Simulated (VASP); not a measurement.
# CuTe (Pmmn) in VASP: a series of runs

One crystal, CuTe, is run at these levels: PBEsol+U; tasks: single point.

Everything below comes from runs of VASP 6.6.1. Logs are shortened: lines on timing, memory, paths and dates and some standing lists are left out, and cuts for length are marked.

## 1. The structure

The structure is orthorhombic, space group Pmmn (No. 59). Conventional cell: a = 3.100 Å, b = 4.020 Å, c = 6.860 Å, α = 90.00°, β = 90.00°, γ = 90.00°. Cu (site symmetry mm2) has 4 Te at 2.54 to 2.73 Å and 4 Cu at 2.63 Å as nearest neighbours. Te (site symmetry mm2) is surrounded by 4 Cu at 2.54 to 2.73 Å.

## 2. Single point, PBEsol+U, collinear spin, ferromagnetic start

INCAR

```
PREC = Accurate
ENCUT = 520
EDIFF = 1E-6
ISMEAR = 0
SIGMA = 0.05
LREAL = False
LASPH = True
NELM = 80
ALGO = Normal
ISIF = 2
LWAVE = False
LCHARG = True
ISPIN = 2
MAGMOM = 0.6 0.6 0 0
LORBIT = 11
LMAXMIX = 4
LDAU = True
LDAUTYPE = 2
LDAUL = 2 -1
LDAUU = 6 0
LDAUJ = 0 0
LDAUPRINT = 1
GGA = PS
LELF = True
LVHAR = True
```

KPOINTS

```
Automatic mesh
0
Gamma
  7 6 4
```

POSCAR

```
CuTe
1.0
    3.0999997600      0.0000000000      0.0000000000
    0.0000000000      4.0199996900      0.0000000000
    0.0000000000      0.0000000000      6.8599994700
Cu Te
2 2
Direct
    0.0000000000      0.5000000000      0.4490000000
    0.5000000000      0.0000000000      0.5510000000
    0.0000000000      0.0000000000      0.2230000000
    0.5000000000      0.5000000000      0.7770000000
```

Potentials or basis: VASP PAW PBE potentials, release 64 (Cu, Te).

Launch:

```bash
$ cat potpaw_PBE.64/Cu/POTCAR potpaw_PBE.64/Te/POTCAR > POTCAR
$ mpirun -np 1 vasp_std > vasp.out
```

OUTCAR:

```text
PREC = Accurate
   ENCUT = 520
   EDIFF = 1E-6
   ISMEAR = 0
   LREAL = False
   LASPH = True
   NELM = 80
   ISIF = 2
   ISPIN = 2
   LORBIT = 11
   GGA = PS

 ion  position               nearest neighbor table
   1  0.000  0.500  0.449-   3 2.54   3 2.54   2 2.63   2 2.63   2 2.63   2 2.63   4 2.73   4 2.73

   2  0.500  0.000  0.551-   4 2.54   4 2.54   1 2.63   1 2.63   1 2.63   1 2.63   3 2.73   3 2.73

   3  0.000  0.000  0.223-   1 2.54   1 2.54   2 2.73   2 2.73
   4  0.500  0.500  0.777-   2 2.54   2 2.54   1 2.73   1 2.73

  LATTYP: Found a simple orthorhombic cell.
 ALAT       =     3.0999997600
 B/A-ratio  =     1.2967741939
 C/A-ratio  =     2.2129032262

  Lattice vectors:

 A1 = (   3.0999997600,   0.0000000000,   0.0000000000)
 A2 = (   0.0000000000,   4.0199996900,   0.0000000000)
 A3 = (   0.0000000000,   0.0000000000,   6.8599994700)

Analysis of symmetry for initial positions (statically):
=====================================================================
 Subroutine PRICEL returns:
 Original cell was already a primitive cell.

 Routine SETGRP: Setting up the symmetry group for a
 simple orthorhombic supercell.

 Subroutine GETGRP returns: Found  8 space group operations
 (whereof  4 operations were pure point group operations)
 out of a pool of  8 trial point group operations.

The static configuration has the point symmetry C_2v.
 The point group associated with its full space group is D_2h.

Analysis of symmetry for dynamics (positions and initial velocities):
=====================================================================
 Subroutine PRICEL returns:
 Original cell was already a primitive cell.

 Routine SETGRP: Setting up the symmetry group for a
[... 228 lines left out ...]
  o =  0.9396  v =  1.0000  0.0000  0.0000  0.0000  0.0000  0.0000  0.0000  0.0000  0.0000  0.0000      0.0000  0.0000  0.0000  0.0000  0.0000  0.0000  0.0000  0.0000  0.0000  0.0000
  o =  0.9396  v =  0.0000  0.0000  0.0000  0.0000  0.0000  1.0000  0.0000  0.0000  0.0000  0.0000      0.0000  0.0000  0.0000  0.0000  0.0000  0.0000  0.0000  0.0000  0.0000  0.0000
  o =  0.9455  v =  0.0000  0.0000  0.9771 -0.0000 -0.2130  0.0000  0.0000  0.0000  0.0000  0.0000      0.0000  0.0000  0.0000  0.0000  0.0000  0.0000  0.0000  0.0000  0.0000  0.0000
  o =  0.9455  v =  0.0000  0.0000  0.0000  0.0000  0.0000  0.0000  0.0000  0.9770  0.0000 -0.2132      0.0000  0.0000  0.0000  0.0000  0.0000  0.0000  0.0000  0.0000  0.0000  0.0000
  o =  0.9484  v =  0.0000  0.0000  0.0000  1.0000  0.0000  0.0000  0.0000  0.0000  0.0000  0.0000      0.0000  0.0000  0.0000  0.0000  0.0000  0.0000  0.0000  0.0000  0.0000  0.0000
  o =  0.9484  v =  0.0000  0.0000  0.0000  0.0000  0.0000  0.0000  0.0000 -0.0000  1.0000 -0.0000      0.0000  0.0000  0.0000  0.0000  0.0000  0.0000  0.0000  0.0000  0.0000  0.0000
  o =  0.9532  v =  0.0000  0.0000  0.2130 -0.0000  0.9771  0.0000  0.0000  0.0000  0.0000  0.0000      0.0000  0.0000  0.0000  0.0000  0.0000  0.0000  0.0000  0.0000  0.0000  0.0000
  o =  0.9532  v =  0.0000  0.0000  0.0000  0.0000  0.0000  0.0000  0.0000  0.2132  0.0000  0.9770      0.0000  0.0000  0.0000  0.0000  0.0000  0.0000  0.0000  0.0000  0.0000  0.0000

 number of electron      34.0000022 magnetization       0.0005128

 Free energy of the ion-electron system (eV)
  ---------------------------------------------------
  ext. energy  EPLUGINS =         0.00000000
  ---------------------------------------------------
  free energy    TOTEN  =       -12.21208646 eV

  energy without entropy =      -12.21147469  energy(sigma->0) =      -12.21178058

 E-fermi :   6.7834     XC(G=0): -10.4555

 val. band max:        6.7099440746   @ k =   0.1429   0.0000   0.0000
 cond. band min:       6.7931070949   @ k =   0.2857   0.0000   0.5000
 fundamental gap:      0.0831630203
 Fermi energy:         6.7833622200

 spin component 1

 k-point     1 :       0.0000    0.0000    0.0000
  band No.  band energies     occupation
      1      -6.5493      1.00000
      2      -5.5152      1.00000
      3       0.0840      1.00000
      4       1.4371      1.00000
      5       1.6046      1.00000
      6       2.1491      1.00000
[... 1193 lines left out ...]
     21      11.7230      0.00000
     22      11.8529      0.00000

 [... further k-points ...]

------------------------ aborting loop because EDIFF is reached ----------------------------------------

  FORCE on cell =-STRESS in cart. coord.  units (eV):
  Direction    XX          YY          ZZ          XY          YZ          ZX
  --------------------------------------------------------------------------------------
  -------------------------------------------------------------------------------------
  Total       -1.4506088      1.2513986      1.4890036      0.0000000      0.0000000      0.0000000
  in kB      -27.1862383     23.4527875     27.9058058      0.0000000      0.0000000      0.0000000
  external PRESSURE =       8.0574517 kB  Pullay stress =       0.0000000 kB

 VOLUME and BASIS-vectors are now :
 -----------------------------------------------------------------------------
  energy-cutoff  :      520.00
  volume of cell :       85.49
      direct lattice vectors                 reciprocal lattice vectors
     3.099999760  0.000000000  0.000000000     0.322580670  0.000000000  0.000000000
     0.000000000  4.019999690  0.000000000     0.000000000  0.248756238  0.000000000
     0.000000000  0.000000000  6.859999470     0.000000000  0.000000000  0.145772606

 POSITION                                       TOTAL-FORCE (eV/Angst)
 -----------------------------------------------------------------------------------
      0.00000      2.01000      3.08014         0.000000      0.000000      0.265442
      1.55000      0.00000      3.77986         0.000000      0.000000     -0.265442
      0.00000      0.00000      1.52978         0.000000      0.000000     -0.255856
      1.55000      2.01000      5.33022         0.000000      0.000000      0.255856
 -----------------------------------------------------------------------------------
    total drift:                                0.000000      0.000000      0.000000

  FREE ENERGIE OF THE ION-ELECTRON SYSTEM (eV)
  ---------------------------------------------------
  free  energy   TOTEN  =       -12.2120864630 eV

  energy  without entropy=      -12.2114746908  energy(sigma->0) =      -12.21178058

 total charge

# of ion       s       p       d       tot
------------------------------------------
    1        0.383   0.352   9.424  10.160
    2        0.383   0.352   9.424  10.160
    3        1.397   1.901   0.055   3.354
    4        1.397   1.901   0.055   3.354
--------------------------------------------------
tot          3.560   4.507  18.960  27.027

 magnetization (x)

# of ion       s       p       d       tot
------------------------------------------
    1        0.000   0.000  -0.000  -0.000
    2        0.000   0.000  -0.000  -0.000
    3       -0.000  -0.000   0.000  -0.000
    4       -0.000  -0.000   0.000  -0.000
--------------------------------------------------
tot          0.000  -0.000  -0.000  -0.000
```

OSZICAR:

```text
N       E                     dE             d eps       ncg     rms          rms(c)
DAV:   1     0.239993218337E+03    0.23999E+03   -0.14501E+04  4224   0.180E+03
DAV:   2     0.766402204134E+01   -0.23233E+03   -0.22535E+03  4242   0.344E+02
DAV:   3    -0.118074820964E+02   -0.19472E+02   -0.19027E+02  5316   0.128E+02
DAV:   4    -0.124921569938E+02   -0.68467E+00   -0.68292E+00  5654   0.216E+01
DAV:   5    -0.125118808587E+02   -0.19724E-01   -0.19723E-01  5850   0.355E+00    0.128E+01
DAV:   6    -0.123647285537E+02    0.14715E+00   -0.50130E+00  4948   0.655E+01    0.718E+00
DAV:   7    -0.122358491525E+02    0.12888E+00   -0.16536E+00  5408   0.420E+01    0.350E+00
DAV:   8    -0.122126347663E+02    0.23214E-01   -0.20573E-01  6470   0.997E+00    0.133E+00
DAV:   9    -0.122118930529E+02    0.74171E-03   -0.17188E-02  6612   0.220E+00    0.638E-01
DAV:  10    -0.122119981226E+02   -0.10507E-03   -0.19717E-03  5906   0.378E-01    0.191E-01
DAV:  11    -0.122120948592E+02   -0.96737E-04   -0.57995E-04  5212   0.296E-01    0.869E-02
DAV:  12    -0.122120848193E+02    0.10040E-04   -0.15481E-04  6454   0.157E-01    0.392E-02
DAV:  13    -0.122120867234E+02   -0.19041E-05   -0.22139E-05  5872   0.486E-02    0.287E-02
DAV:  14    -0.122120864630E+02    0.26035E-06   -0.93105E-07  2720   0.248E-02
   1 F= -.12212086E+02 E0= -.12211781E+02  d E =-.611772E-03  mag=    -0.0000
```

stdout:

```text
POSCAR found type information on POSCAR CuTe
 POSCAR found :  2 types and       4 ions
 scaLAPACK will be used
 -----------------------------------------------------------------------------
|                                                                             |
|                                                                             |
|     You enforced a specific xc type in the INCAR file but a different       |
|     I HOPE YOU KNOW WHAT YOU ARE DOING!                                     |
|                                                                             |
 -----------------------------------------------------------------------------

 LDA part: xc-table for (Slater+PW92), standard interpolation
 POSCAR, INCAR and KPOINTS ok, starting setup
 FFT: planning ... GRIDC
 FFT: planning ... GRID_SOFT
 FFT: planning ... GRID
 WAVECAR not read
 entering main loop
```

It took 56 s on 1 thread of Intel Xeon 6975P-C (Granite Rapids), shared host; peak memory 0.31 GiB.

Results:

- Free energy: -12.2121 eV
- Pressure: 0.8 GPa
- Largest force: 0.265 eV/Å
- Band gap on the k mesh: none (metal or under the smearing width)
- Net moment: 0.00 μB per cell
- Valence electrons inside the program's atomic spheres: Cu 10.16; Te 3.35

Forces on the atoms (eV/Å):
```
Cu   0.000  0.000  0.265
Cu   0.000  0.000 -0.265
Te   0.000  0.000 -0.256
Te   0.000  0.000  0.256
```

Levels at points of the mesh, in eV from the Fermi level:
Spin up:
| k point | band 13 | band 14 | band 15 | band 16 | band 17 | band 18 | band 19 | band 20 |
| --- | --- | --- | --- | --- | --- | --- | --- | --- |
| (0.00, 0.00, 0.00) | -3.14 | -2.51 | -0.94 | 0.09 | 1.82 | 2.08 | 2.51 | 3.46 |
| (0.00, 0.50, 0.00) | -3.62 | -3.62 | -3.20 | -3.20 | 3.21 | 3.21 | 4.60 | 4.60 |
| (0.00, 0.00, 0.50) | -3.14 | -2.62 | -2.14 | -0.66 | 2.44 | 2.68 | 2.96 | 3.20 |
| (0.00, 0.50, 0.50) | -3.62 | -3.62 | -2.16 | -2.16 | 1.83 | 1.83 | 3.23 | 3.23 |
Spin down:
```
           k point  band 13  band 14  band 15  band 16  band 17  band 18  band 19  band 20
(0.00, 0.00, 0.00)    -3.15    -2.51    -0.94     0.09     1.82     2.08     2.51     3.46
(0.00, 0.50, 0.00)    -3.62    -3.62    -3.20    -3.20     3.21     3.21     4.60     4.60
(0.00, 0.00, 0.50)    -3.15    -2.62    -2.14    -0.66     2.44     2.68     2.96     3.20
(0.00, 0.50, 0.50)    -3.62    -3.62    -2.16    -2.16     1.83     1.83     3.23     3.23
```

Eigenvalues of the final occupation matrices:
```csv
site,spin,trace,eigenvalues
site 1 d,1,4.72,0.94 0.94 0.95 0.95 0.95
site 1 d,2,4.72,0.94 0.94 0.95 0.95 0.95
site 2 d,1,4.72,0.94 0.94 0.95 0.95 0.95
site 2 d,2,4.72,0.94 0.94 0.95 0.95 0.95
```

Caveat: the PAW data sets were made with another functional, which shifts forces and pressure a little; this functional lacks dispersion, which binds the layers, so the pressure and a relaxed spacing across them are unreliable; the U is typed as a test and isn't derived for this compound. The state reached can hang on the start; a lower one may exist.

## 3. Single point, PBEsol+U, collinear spin, antiferromagnetic start

INCAR, as its differences from that of step 2:

```diff
@@ -13,3 +13,3 @@
 ISPIN = 2
-MAGMOM = 0.6 0.6 0 0
+MAGMOM = 0.6 -0.6 0 0
 LORBIT = 11
```

KPOINTS is that of step 2.

POSCAR is that of step 2.

Potentials or basis: VASP PAW PBE potentials, release 64 (Cu, Te).

Launch:

```bash
$ cat potpaw_PBE.64/Cu/POTCAR potpaw_PBE.64/Te/POTCAR > POTCAR
$ mpirun -np 1 vasp_std > vasp.out
```

OUTCAR:

```text
PREC = Accurate
   ENCUT = 520
   EDIFF = 1E-6
   ISMEAR = 0
   LREAL = False
   LASPH = True
   NELM = 80
   ISIF = 2
   ISPIN = 2
   LORBIT = 11
   GGA = PS

 ion  position               nearest neighbor table
   1  0.000  0.500  0.449-   3 2.54   3 2.54   2 2.63   2 2.63   2 2.63   2 2.63   4 2.73   4 2.73

   2  0.500  0.000  0.551-   4 2.54   4 2.54   1 2.63   1 2.63   1 2.63   1 2.63   3 2.73   3 2.73

   3  0.000  0.000  0.223-   1 2.54   1 2.54   2 2.73   2 2.73
   4  0.500  0.500  0.777-   2 2.54   2 2.54   1 2.73   1 2.73

  LATTYP: Found a simple orthorhombic cell.
 ALAT       =     3.0999997600
 B/A-ratio  =     1.2967741939
 C/A-ratio  =     2.2129032262

  Lattice vectors:

 A1 = (   3.0999997600,   0.0000000000,   0.0000000000)
 A2 = (   0.0000000000,   4.0199996900,   0.0000000000)
 A3 = (   0.0000000000,   0.0000000000,   6.8599994700)

[... 1433 lines left out ...]

 [... further k-points ...]

------------------------ aborting loop because EDIFF is reached ----------------------------------------

  FORCE on cell =-STRESS in cart. coord.  units (eV):
  Direction    XX          YY          ZZ          XY          YZ          ZX
  --------------------------------------------------------------------------------------
  -------------------------------------------------------------------------------------
  Total       -1.4839816      1.2186884      1.4550147      0.0000000      0.0000000      0.0000000
  in kB      -27.8116863     22.8397585     27.2688118      0.0000000      0.0000000      0.0000000
  external PRESSURE =       7.4322947 kB  Pullay stress =       0.0000000 kB

 VOLUME and BASIS-vectors are now :
 -----------------------------------------------------------------------------
  energy-cutoff  :      520.00
  volume of cell :       85.49
      direct lattice vectors                 reciprocal lattice vectors
     3.099999760  0.000000000  0.000000000     0.322580670  0.000000000  0.000000000
     0.000000000  4.019999690  0.000000000     0.000000000  0.248756238  0.000000000
     0.000000000  0.000000000  6.859999470     0.000000000  0.000000000  0.145772606

 POSITION                                       TOTAL-FORCE (eV/Angst)
 -----------------------------------------------------------------------------------
      0.00000      2.01000      3.08014         0.000000      0.000000      0.265140
      1.55000      0.00000      3.77986         0.000000      0.000000     -0.265140
      0.00000      0.00000      1.52978         0.000000      0.000000     -0.256010
      1.55000      2.01000      5.33022         0.000000      0.000000      0.256010
 -----------------------------------------------------------------------------------
    total drift:                                0.000000      0.000000      0.000000

  FREE ENERGIE OF THE ION-ELECTRON SYSTEM (eV)
  ---------------------------------------------------
  free  energy   TOTEN  =       -12.2120873324 eV

  energy  without entropy=      -12.2114753576  energy(sigma->0) =      -12.21178135

 total charge

# of ion       s       p       d       tot
------------------------------------------
    1        0.383   0.352   9.424  10.160
    2        0.383   0.352   9.424  10.160
    3        1.397   1.901   0.055   3.354
    4        1.397   1.901   0.055   3.354
--------------------------------------------------
tot          3.560   4.507  18.960  27.027

 magnetization (x)

# of ion       s       p       d       tot
------------------------------------------
    1       -0.000  -0.000  -0.000  -0.000
    2        0.000   0.000   0.000   0.000
    3        0.000  -0.000   0.000   0.000
    4       -0.000   0.000  -0.000  -0.000
--------------------------------------------------
tot          0.000   0.000   0.000   0.000
```

Run time: 61 s. Hardware: 1 thread of Intel Xeon 6975P-C (Granite Rapids), shared host; peak memory 0.31 GiB.

What came out:

```
Free energy                                           : -12.2121 eV
Pressure                                              : 0.7 GPa
Largest force                                         : 0.265 eV/Å
Band gap on the k mesh                                : none (metal or under the smearing width)
Net moment                                            : 0.00 μB per cell
Valence electrons inside the program's atomic spheres : Cu 10.16; Te 3.35
```

Forces on the atoms (eV/Å):
```
Cu   0.000  0.000  0.265
Cu   0.000  0.000 -0.265
Te   0.000  0.000 -0.256
Te   0.000  0.000  0.256
```

Levels at points of the mesh, in eV from the Fermi level:
Spin up:
| k point | band 14 | band 15 | band 16 | band 17 | band 18 | band 19 |
| --- | --- | --- | --- | --- | --- | --- |
| (0.00, 0.00, 0.00) | -2.51 | -0.94 | 0.09 | 1.82 | 2.08 | 2.51 |
| (0.00, 0.50, 0.00) | -3.62 | -3.20 | -3.20 | 3.21 | 3.21 | 4.60 |
| (0.00, 0.00, 0.50) | -2.62 | -2.14 | -0.66 | 2.44 | 2.68 | 2.96 |
| (0.00, 0.50, 0.50) | -3.62 | -2.16 | -2.16 | 1.83 | 1.83 | 3.23 |
Spin down:
| k point | band 12 | band 13 | band 14 | band 15 | band 16 | band 17 | band 18 | band 19 | band 20 | band 21 |
| --- | --- | --- | --- | --- | --- | --- | --- | --- | --- | --- |
| (0.00, 0.00, 0.00) | -3.72 | -3.14 | -2.51 | -0.94 | 0.09 | 1.82 | 2.08 | 2.51 | 3.46 | 4.07 |
| (0.00, 0.50, 0.00) | -3.92 | -3.62 | -3.62 | -3.20 | -3.20 | 3.21 | 3.21 | 4.60 | 4.60 | 6.33 |
| (0.00, 0.00, 0.50) | -3.61 | -3.14 | -2.62 | -2.14 | -0.66 | 2.44 | 2.68 | 2.96 | 3.20 | 4.80 |
| (0.00, 0.50, 0.50) | -3.80 | -3.62 | -3.62 | -2.16 | -2.16 | 1.83 | 1.83 | 3.23 | 3.23 | 8.45 |

Eigenvalues of the final occupation matrices:
```
    site  spin  trace               eigenvalues
site 1 d     1   4.72  0.94 0.94 0.95 0.95 0.95
site 1 d     2   4.72  0.94 0.94 0.95 0.95 0.95
site 2 d     1   4.72  0.94 0.94 0.95 0.95 0.95
site 2 d     2   4.72  0.94 0.94 0.95 0.95 0.95
```

Caveat: the PAW data sets were made with another functional, which shifts forces and pressure a little; this functional lacks dispersion, which binds the layers, so the pressure and a relaxed spacing across them are unreliable; the U is typed as a test and isn't derived for this compound. Spin-orbit coupling is left out, which matters for the levels of Te.
